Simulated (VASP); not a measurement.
# Sn2Pt (Fm-3m) in VASP: further runs

Sn2Pt is run at these levels: PBEsol+D3(BJ), PBEsol, BLYP+D3(BJ); tasks: single point, relaxation of cell and atoms.

Program: VASP 6.6.1. These are calculated values, not measurements. Logs are shortened: lines on timing, memory, paths and dates and some standing lists are left out, and cuts for length are marked.

## (1) The cell of the first run

The structure is cubic, space group Fm-3m (No. 225). The conventional cell has a = 6.389 Å, b = 6.389 Å, c = 6.389 Å, α = 90.00°, β = 90.00°, γ = 90.00°. Within 3.6 Å of Sn (site symmetry -43m) lie 4 Pt at 2.77 Å and 6 Sn at 3.19 Å. Within 3.6 Å of Pt (site symmetry m-3m) lie 8 Sn at 2.77 Å.

## (2) Single point, PBEsol+D3(BJ)

INCAR reads:

```
PREC = Accurate
ENCUT = 500
EDIFF = 1E-6
ISMEAR = 1
SIGMA = 0.1
LREAL = F
LASPH = T
NELM = 120
ALGO = Normal
ISIF = 2
LWAVE = F
LCHARG = F
GGA = PS
IVDW = 12
NBANDS = 26
GGA_COMPAT = F
```

KPOINTS reads:

```
Automatic mesh
0
Gamma
  7 7 7
```

POSCAR reads:

```
Sn2Pt
1.0
    0.0000000000      3.1945559727      3.1945559727
    3.1945559727      0.0000000000      3.1945559727
    3.1945559727      3.1945559727      0.0000000000
Sn Pt
2 1
Direct
    0.2500000000      0.2500000000      0.2500000000
    0.7500000000      0.7500000000      0.7500000000
    0.0000000000      0.0000000000      0.0000000000
```

Potentials or basis: VASP PAW PBE potentials, release 64 (Sn_d, Pt).

The run is started by

```sh
cat potpaw_PBE.64/Sn_d/POTCAR potpaw_PBE.64/Pt/POTCAR > POTCAR
mpirun -np 1 vasp_std > vasp.out
```

OUTCAR:

```text
PREC = Accurate
   ENCUT = 500
   EDIFF = 1E-6
   ISMEAR = 1
   LREAL = F
   LASPH = T
   NELM = 120
   ISIF = 2
   GGA = PS
   IVDW = 12
 IVDW          = 12

 ion  position               nearest neighbor table
   1  0.250  0.250  0.250-   3 2.77   3 2.77   3 2.77   3 2.77   2 3.19   2 3.19   2 3.19   2 3.19
                             2 3.19   2 3.19
   2  0.750  0.750  0.750-   3 2.77   3 2.77   3 2.77   3 2.77   1 3.19   1 3.19   1 3.19   1 3.19
                             1 3.19   1 3.19
   3  0.000  0.000  0.000-   2 2.77   2 2.77   2 2.77   1 2.77   2 2.77   1 2.77   1 2.77   1 2.77

  LATTYP: Found a face centered cubic cell.
 ALAT       =     6.3891119454

  Lattice vectors:

 A1 = (   0.0000000000,   3.1945559727,   3.1945559727)
 A2 = (   3.1945559727,   0.0000000000,   3.1945559727)
 A3 = (   3.1945559727,   3.1945559727,   0.0000000000)

Analysis of symmetry for initial positions (statically):
=====================================================================
 Subroutine PRICEL returns:
 Original cell was already a primitive cell.

 Routine SETGRP: Setting up the symmetry group for a
 face centered cubic supercell.

 Subroutine GETGRP returns: Found 48 space group operations
 (whereof 48 operations were pure point group operations)
 out of a pool of 48 trial point group operations.

The static configuration has the point symmetry O_h .

Analysis of symmetry for dynamics (positions and initial velocities):
=====================================================================
 Subroutine PRICEL returns:
 Original cell was already a primitive cell.

 Routine SETGRP: Setting up the symmetry group for a
 face centered cubic supercell.

 Subroutine GETGRP returns: Found 48 space group operations
 (whereof 48 operations were pure point group operations)
 out of a pool of 48 trial point group operations.

The dynamic configuration has the point symmetry O_h .

 Subroutine INISYM returns: Found 48 space group operations
 (whereof 48 operations are pure point group operations),
 and found     1 'primitive' translations

----------------------------------------------------------------------------------------

                                     Primitive cell

  volume of cell :      65.2021

  direct lattice vectors                    reciprocal lattice vectors
     0.000000000  3.194555973  3.194555973    -0.156516275  0.156516275  0.156516275
     3.194555973  0.000000000  3.194555973     0.156516275 -0.156516275  0.156516275
     3.194555973  3.194555973  0.000000000     0.156516275  0.156516275 -0.156516275

  length of vectors
     4.517784382  4.517784382  4.517784382     0.271094140  0.271094140  0.271094140

  position of ions in fractional coordinates (direct lattice)
     0.250000000  0.250000000  0.250000000
     0.750000000  0.750000000  0.750000000
     0.000000000  0.000000000  0.000000000

  ion indices of the primitive-cell ions
   primitive index   ion index
                 1           1
                 2           2
                 3           3

----------------------------------------------------------------------------------------

 KPOINTS: Automatic mesh

Automatic generation of k-mesh.
 Grid dimensions read from file:
 generate k-points for:    7    7    7

 Generating k-lattice:

  Cartesian coordinates                     Fractional coordinates (reciprocal lattice)
    -0.022359468  0.022359468  0.022359468     0.142857143  0.000000000  0.000000000
     0.022359468 -0.022359468  0.022359468     0.000000000  0.142857143  0.000000000
     0.022359468  0.022359468 -0.022359468     0.000000000  0.000000000  0.142857143

  Length of vectors
     0.038727734  0.038727734  0.038727734

  Shift w.r.t. Gamma in fractional coordinates (k-lattice)
     0.000000000  0.000000000  0.000000000

 Subroutine IBZKPT returns following result:
 ===========================================

 Found     20 irreducible k-points:

 Following reciprocal coordinates:
            Coordinates               Weight
  0.000000  0.000000  0.000000      1.000000
  0.142857  0.000000  0.000000      8.000000
  0.285714  0.000000  0.000000      8.000000
  0.428571  0.000000  0.000000      8.000000
  0.142857  0.142857  0.000000      6.000000
  0.285714  0.142857  0.000000     24.000000
[... 12 lines left out ...]
 -0.428571  0.428571  0.142857     24.000000
 -0.285714  0.428571  0.142857     24.000000
   k-points           NKPTS =     20   k-points in BZ     NKDIM =     20   number of bands    NBANDS=     26
   number of dos      NEDOS =    301   number of ions     NIONS =      3
   total plane-waves  NPLWV =  46656
   dimension x,y,z NGX =    36 NGY =   36 NGZ =   36
   dimension x,y,z NGXF=    72 NGYF=   72 NGZF=   72
   ions per type =               2   1
   NGX,Y,Z   is equivalent  to a cutoff of  13.25, 13.25, 13.25 a.u.
   NGXF,Y,Z  is equivalent  to a cutoff of  26.49, 26.49, 26.49 a.u.
 SYSTEM =  unknown system
   PREC   = accura    normal or accurate (medium, high low for compatibility)
   ISTART =      0    job   : 0-new  1-cont  2-samecut
   ICHARG =      2    charge: 1-file 2-atom 10-const
   ISPIN  =      1    spin polarized calculation?
   LNONCOLLINEAR =      F non collinear calculations
   LSORBIT =      F    spin-orbit coupling
   LASPH  =      T    aspherical Exc in radial PAW
   ENCUT  =  500.0 eV  36.75 Ry    6.06 a.u.   8.24  8.24  8.24*2*pi/ulx,y,z
   NELM   =    120;   NELMIN=  2; NELMDL= -5     # of ELM steps
   EDIFF  = 0.1E-05   stopping-criterion for ELM
   LREAL  =      F    real-space projection
   EDIFFG = 0.1E-04   stopping-criterion for IOM
   NSW    =      0    number of steps for IOM
   IBRION =     -1    ionic relax: 0-MD 1-quasi-New 2-CG
   NFREE  =      0    steps in history (QN), initial steepest desc. (CG)
   ISIF   =      2    stress and relaxation
   ISYM   =      2    0-nonsym 1-usesym 2-fastsym
   POTIM  = 0.5000    time-step for ionic-motion
   TEBEG  =    0.0;   TEEND  =   0.0 temperature during run
   PSTRESS=    0.0 pullay stress
   NELECT =      38.0000    total number of electrons
   NUPDOWN=      -1.0000    fix difference up-down
   EMIN   =  10.00;   EMAX   =-10.00  energy-range for DOS
   EFERMI =   0.00;   METHOD = LEGACY
   ISMEAR =     1;   SIGMA  =   0.10  broadening in eV -4-tet -1-fermi 0-gaus
   EFERMI_NEDOS =   21; number of points for ismear=-14 and -15
   IALGO  =     38    algorithm
   IMIX   =      4    mixing-type and parameters
     AMIX     =   0.40;   BMIX     =  1.00
     AMIX_MAG =   1.60;   BMIX_MAG =  1.00
  volume/ion in A,a.u.               =      21.73       146.67
  Fermi-wavevector in a.u.,A,eV,Ry     =   1.367463  2.584130 25.442277  1.869955
  Thomas-Fermi vector in A             =   2.493513
   LORBIT       =      0    0 simple, 1 ext, 2 COOP (PROOUT), +10 PAW based schemes
   GGA     = PS    functional components
   LHFCALC =     F    Hartree Fock is set to
   AEXX    =    0.0000 exact exchange contribution
   IVDW    =    12    specifies the selected vdW correction
   LEPSILON=     F    determine dielectric tensor
   LRPA    =     F    only Hartree local field effects (RPA)
 non-spin polarized calculation
 Methfessel and Paxton  Order N= 1 SIGMA  =   0.10
  energy-cutoff  :      500.00
  volume of cell :       65.20
 maximum number of plane-waves:      1673
 NGX is ok and might be reduce to    36
   NGX = 17   NGY = 17   NGZ = 17

 number of electron      38.0000008 magnetization

 Free energy of the ion-electron system (eV)
  ---------------------------------------------------
  ext. energy  EPLUGINS =         0.00000000
  ---------------------------------------------------
  free energy    TOTEN  =       -16.84274797 eV

  energy without entropy =      -16.84409450  energy(sigma->0) =      -16.84319682

 E-fermi :   9.7687     XC(G=0): -11.3515

 val. band max:        9.6804845041   @ k =  -0.2857   0.1429   0.0000
 cond. band min:       9.8004133925   @ k =   0.1429   0.0000   0.0000
 fundamental gap:      0.1199288885
 Fermi energy:         9.7686984520

 k-point     1 :       0.0000    0.0000    0.0000
  band No.  band energies     occupation
      1     -12.1643      2.00000
      2     -12.1643      2.00000
      3     -12.0563      2.00000
      4     -12.0563      2.00000
      5     -12.0563      2.00000
      6     -11.9010      2.00000
[... 18 lines left out ...]
     25      13.6741      0.00000
     26      13.6741      0.00000

 k-point     2 :       0.1429    0.0000    0.0000
  band No.  band energies     occupation
      1     -12.1454      2.00000
      2     -12.1454      2.00000
      3     -12.0532      2.00000
      4     -12.0483      2.00000
      5     -12.0483      2.00000
      6     -11.9082      2.00000
[... 18 lines left out ...]
     25      14.3195      0.00000
     26      14.3195      0.00000

 k-point     3 :       0.2857    0.0000    0.0000
  band No.  band energies     occupation
      1     -12.0925      2.00000
      2     -12.0925      2.00000
      3     -12.0386      2.00000
      4     -12.0258      2.00000
      5     -12.0258      2.00000
      6     -11.9285      2.00000
[... 18 lines left out ...]
     25      15.8216      0.00000
     26      15.8216      0.00000

 k-point     4 :       0.4286    0.0000    0.0000
  band No.  band energies     occupation
      1     -12.0161      2.00000
      2     -12.0161      2.00000
      3     -12.0086      2.00000
      4     -11.9941      2.00000
      5     -11.9941      2.00000
      6     -11.9591      2.00000
[... 18 lines left out ...]
     25      17.3967      0.00000
     26      17.3967      0.00000

 k-point     5 :       0.1429    0.1429    0.0000
  band No.  band energies     occupation
      1     -12.1606      2.00000
      2     -12.1201      2.00000
      3     -12.0628      2.00000
      4     -12.0413      2.00000
      5     -12.0413      2.00000
      6     -11.9138      2.00000
[... 18 lines left out ...]
     25      15.2780      0.00000
     26      15.2780      0.00000

 k-point     6 :       0.2857    0.1429    0.0000
  band No.  band energies     occupation
      1     -12.1390      2.00000
      2     -12.0654      2.00000
      3     -12.0609      2.00000
      4     -12.0220      2.00000
      5     -12.0213      2.00000
      6     -11.9322      2.00000
[... 311 lines left out ...]
 k-point    17 :       0.4286    0.2857    0.1429
  band No.  band energies     occupation
      1     -12.1226      2.00000
      2     -12.0587      2.00000
      3     -12.0080      2.00000
      4     -12.0023      2.00000
      5     -11.9916      2.00000
      6     -11.9617      2.00000
[... 18 lines left out ...]
     25      16.7546      0.00000
     26      18.4639      0.00000

 k-point    18 :      -0.4286    0.2857    0.1429
  band No.  band energies     occupation
      1     -12.0815      2.00000
      2     -12.0379      2.00000
      3     -12.0210      2.00000
      4     -11.9986      2.00000
      5     -11.9865      2.00000
      6     -11.9620      2.00000
[... 18 lines left out ...]
     25      16.6932      0.00000
     26      18.4762      0.00000

 k-point    19 :      -0.4286    0.4286    0.1429
  band No.  band energies     occupation
      1     -12.1155      2.00000
      2     -12.0673      2.00000
      3     -12.0363      2.00000
      4     -11.9876      2.00000
      5     -11.9785      2.00000
      6     -11.9667      2.00000
[... 18 lines left out ...]
     25      17.3153      0.00000
     26      19.4308      0.00000

 k-point    20 :      -0.2857    0.4286    0.1429
  band No.  band energies     occupation
      1     -12.0770      2.00000
      2     -12.0665      2.00000
      3     -12.0421      2.00000
      4     -12.0132      2.00000
      5     -11.9762      2.00000
      6     -11.9691      2.00000
[... 18 lines left out ...]
     25      17.5382      0.00000
     26      19.4003      0.00000

------------------------ aborting loop because EDIFF is reached ----------------------------------------

 Edisp (eV)   -1.50286

 E8    (eV) :    -1.0506

  FORCE on cell =-STRESS in cart. coord.  units (eV):
  Direction    XX          YY          ZZ          XY          YZ          ZX
  --------------------------------------------------------------------------------------
  -------------------------------------------------------------------------------------
  Total      -0.01424    -0.01424    -0.01424     0.00000     0.00000     0.00000
  in kB      -0.34988    -0.34988    -0.34988     0.00000     0.00000     0.00000
  external pressure =       -0.35 kB  Pullay stress =        0.00 kB

 VOLUME and BASIS-vectors are now :
 -----------------------------------------------------------------------------
  energy-cutoff  :      500.00
  volume of cell :       65.20
      direct lattice vectors                 reciprocal lattice vectors
     0.000000000  3.194555973  3.194555973    -0.156516275  0.156516275  0.156516275
     3.194555973  0.000000000  3.194555973     0.156516275 -0.156516275  0.156516275
     3.194555973  3.194555973  0.000000000     0.156516275  0.156516275 -0.156516275

 POSITION                                       TOTAL-FORCE (eV/Angst)
 -----------------------------------------------------------------------------------
      1.59728      1.59728      1.59728         0.000000      0.000000      0.000000
      4.79183      4.79183      4.79183        -0.000000     -0.000000     -0.000000
      0.00000      0.00000      0.00000         0.000000     -0.000000     -0.000000
 -----------------------------------------------------------------------------------
    total drift:                                0.000000      0.000000      0.000000

  FREE ENERGIE OF THE ION-ELECTRON SYSTEM (eV)
  ---------------------------------------------------
  free  energy   TOTEN  =       -18.3456080864 eV

  energy  without entropy=      -18.3469546154  energy(sigma->0) =      -18.34605693
```

Run time: 30 s. Hardware: 1 thread of Intel Xeon Platinum 8375C at 2.90GHz (Ice Lake), shared host; peak memory 0.22 GiB.

Results:

```yaml
Free_energy: -18.3456 eV
Pressure: 0.0 GPa
Band_gap_on_the_k_mesh: zero (bands 19 and 20 overlap by 3.44 eV)
Dispersion_energy_per_atom: -0.501 eV
```

Caveat: the PAW data sets were made with another functional, which shifts forces and pressure a little; spin-orbit coupling is left out, which moves the levels of the heavy elements.

## (3) Single point, PBEsol

This run uses another cell than the first one, of 22.41 Å³/atom.

INCAR, as its differences from that of step 2:

```diff
@@ -13,3 +13,2 @@
 GGA = PS
-IVDW = 12
 NBANDS = 26
```

KPOINTS is that of step 2.

POSCAR reads:

```
Sn2Pt
1.0
    0.0000000000      3.2275462760      3.2275462760
    3.2275462760      0.0000000000      3.2275462760
    3.2275462760      3.2275462760      0.0000000000
Sn Pt
2 1
Direct
    0.2500000000      0.2500000000      0.2500000000
    0.7500000000      0.7500000000      0.7500000000
    0.0000000000      0.0000000000      0.0000000000
```

Potentials or basis: VASP PAW PBE potentials, release 64 (Sn_d, Pt).

The run is started by

```sh
cat potpaw_PBE.64/Sn_d/POTCAR potpaw_PBE.64/Pt/POTCAR > POTCAR
mpirun -np 1 vasp_std > vasp.out
```

It took 30 s on 1 thread of Intel Xeon Platinum 8375C at 2.90GHz (Ice Lake), shared host; peak memory 0.21 GiB.

Results (log left out):

```
Free energy            : -16.8662 eV
Pressure               : 0.0 GPa
Band gap on the k mesh : zero (bands 19 and 20 overlap by 3.45 eV)
```

Levels at points of the mesh, in eV from the Fermi level:
| k point | band 17 | band 18 | band 19 | band 20 | band 21 | band 22 |
| --- | --- | --- | --- | --- | --- | --- |
| (0.00, 0.00, 0.00) | -3.04 | 2.31 | 2.31 | 2.31 | 2.63 | 2.63 |

Caveat: the PAW data sets were made with another functional, which shifts forces and pressure a little; spin-orbit coupling is left out, which moves the levels of the heavy elements.

## (4) Single point, BLYP+D3(BJ)

This run uses another cell than the first one, of 22.88 Å³/atom.

INCAR reads:

```
SYSTEM = Sn2Pt
PREC     = Accurate       ! precision mode
ENCUT    = 500            ! plane-wave cutoff, eV
EDIFF    = 1E-6           ! SCF threshold, eV
ISMEAR   = 1              ! smearing method
SIGMA    = 0.1            ! smearing width, eV
LREAL    = .False.        ! projectors in reciprocal space
LASPH    = .True.         ! aspherical terms in the spheres
NELM     = 120            ! most SCF steps
ALGO     = Normal         ! electronic algorithm
ISIF     = 2              ! what is computed and relaxed
LWAVE    = .False.        ! write WAVECAR
LCHARG   = .False.        ! write CHGCAR
GGA      = B5             ! functional
ALDAX    = 1.0          
AGGAX    = 1.0          
AGGAC    = 1.0          
ALDAC    = 0.0          
IVDW     = 12             ! dispersion correction
VDW_S6   = 1.0          
VDW_S8   = 2.6996       
VDW_A1   = 0.4298       
VDW_A2   = 4.2359       
NBANDS   = 26             ! bands
GGA_COMPAT= .False.
```

KPOINTS reads:

```
regular mesh
0
Gamma
  7 7 7
  0 0 0
```

POSCAR reads:

```
Sn2Pt
1.0
    0.0000000000      3.2498642274      3.2498642274
    3.2498642274      0.0000000000      3.2498642274
    3.2498642274      3.2498642274      0.0000000000
Sn Pt
2 1
Direct
    0.2500000000      0.2500000000      0.2500000000
    0.7500000000      0.7500000000      0.7500000000
    0.0000000000      0.0000000000      0.0000000000
```

The run is started by

```sh
cat potpaw_PBE.64/Sn_d/POTCAR potpaw_PBE.64/Pt/POTCAR > POTCAR
mpirun -np 1 vasp_std > vasp.out
```

Wall time 41 s (1 thread of Intel Xeon Platinum 8375C at 2.90GHz (Ice Lake), shared host); peak memory 0.22 GiB.

It converged, with:

| Quantity | Value |
| --- | --- |
| Free energy | -15.6424 eV |
| Pressure | 0.3 GPa |
| Band gap on the k mesh | zero (bands 19 and 20 overlap by 3.56 eV) |
| Dispersion energy per atom | -1.120 eV |

Levels at points of the mesh, in eV from the Fermi level:
```
           k point  band 17  band 18  band 19  band 20  band 21  band 22
(0.00, 0.00, 0.00)    -3.37     2.22     2.22     2.22     2.60     2.60
```

Caveat: the dispersion term is far too large for a dense solid, which distorts pressure and volume; the PAW data sets were made with another functional, which shifts forces and pressure a little; spin-orbit coupling is left out, which moves the levels of the heavy elements.

## (5) Relaxation of cell and atoms, PBEsol

This run uses another cell than the first one, of 22.10 Å³/atom.

INCAR reads:

```
PREC = Accurate ; ENCUT = 500
EDIFF = 1E-7 ; ISMEAR = 1
SIGMA = 0.1 ; LREAL = F
LASPH = T ; NELM = 120
ALGO = Normal ; ISIF = 3
LWAVE = F ; LCHARG = F
GGA = PS ; IBRION = 2
NSW = 80 ; EDIFFG = -0.01
GGA_COMPAT = F ; NELMIN = 4
```

KPOINTS reads:

```
Automatic mesh
0
Gamma
  7 7 7
```

POSCAR reads:

```
Sn2Pt
1.0
    0.0000000000      3.2125000000      3.2125000000
    3.2125000000      0.0000000000      3.2125000000
    3.2125000000      3.2125000000      0.0000000000
Sn Pt
2 1
Direct
    0.2500000000      0.2500000000      0.2500000000
    0.7500000000      0.7500000000      0.7500000000
    0.0000000000      0.0000000000      0.0000000000
```

The run is started by

```sh
cat potpaw_PBE.64/Sn_d/POTCAR potpaw_PBE.64/Pt/POTCAR > POTCAR
mpirun -np 1 vasp_std > vasp.out
```

It took 71 s on 1 thread of Intel Xeon Platinum 8375C at 2.90GHz (Ice Lake), shared host; peak memory 0.22 GiB.

It converged, with:

| Item | Value |
| --- | --- |
| Free energy | -16.8658 eV |
| Relaxed volume | 22.41 Å³/atom |
| Relaxed cell | a = 4.564 Å, b = 4.564 Å, c = 4.564 Å, α = 60.00°, β = 60.00°, γ = 60.00° |
| Space group after relaxing (to 0.1 Å) | Fm-3m (No. 225) |
| Energy gained by relaxing | 1.5 meV/atom |
| Ionic steps | 3 |
| Pressure after relaxing | 0.0 GPa |
| Band gap on the k mesh | zero (bands 19 and 20 overlap by 3.45 eV) |

Step by step:
| step | energy change (eV) | largest force (eV/Å) | pressure (GPa) | volume (Å³) |
| --- | --- | --- | --- | --- |
| 1 | 0.0000 | 0.0000 | 1.58 | 66.31 |
| 2 | 0.0028 | 0.0000 | -1.89 | 68.43 |
| 3 | -0.0044 | 0.0000 | 0.00 | 67.22 |

Final structure:
```
CELL_PARAMETERS angstrom
0.00000 3.22721 3.22721
3.22721 0.00000 3.22721
3.22721 3.22721 0.00000
ATOMIC_POSITIONS crystal
Sn 0.25000 0.25000 0.25000
Sn 0.75000 0.75000 0.75000
Pt 0.00000 0.00000 0.00000
```

Levels at points of the mesh, in eV from the Fermi level:
| k point | band 15 | band 16 | band 17 | band 18 | band 19 | band 20 | band 21 | band 22 | band 23 |
| --- | --- | --- | --- | --- | --- | --- | --- | --- | --- |
| (0.00, 0.00, 0.00) | -3.64 | -3.64 | -3.04 | 2.31 | 2.31 | 2.31 | 2.63 | 2.63 | 2.63 |

Caveat: the PAW data sets were made with another functional, which shifts forces and pressure a little; spin-orbit coupling is left out, which moves the levels of the heavy elements.

(Part 1 of 2 ends here.)

The gap in the log of VASP goes by the Fermi energy; the results here count the filled bands.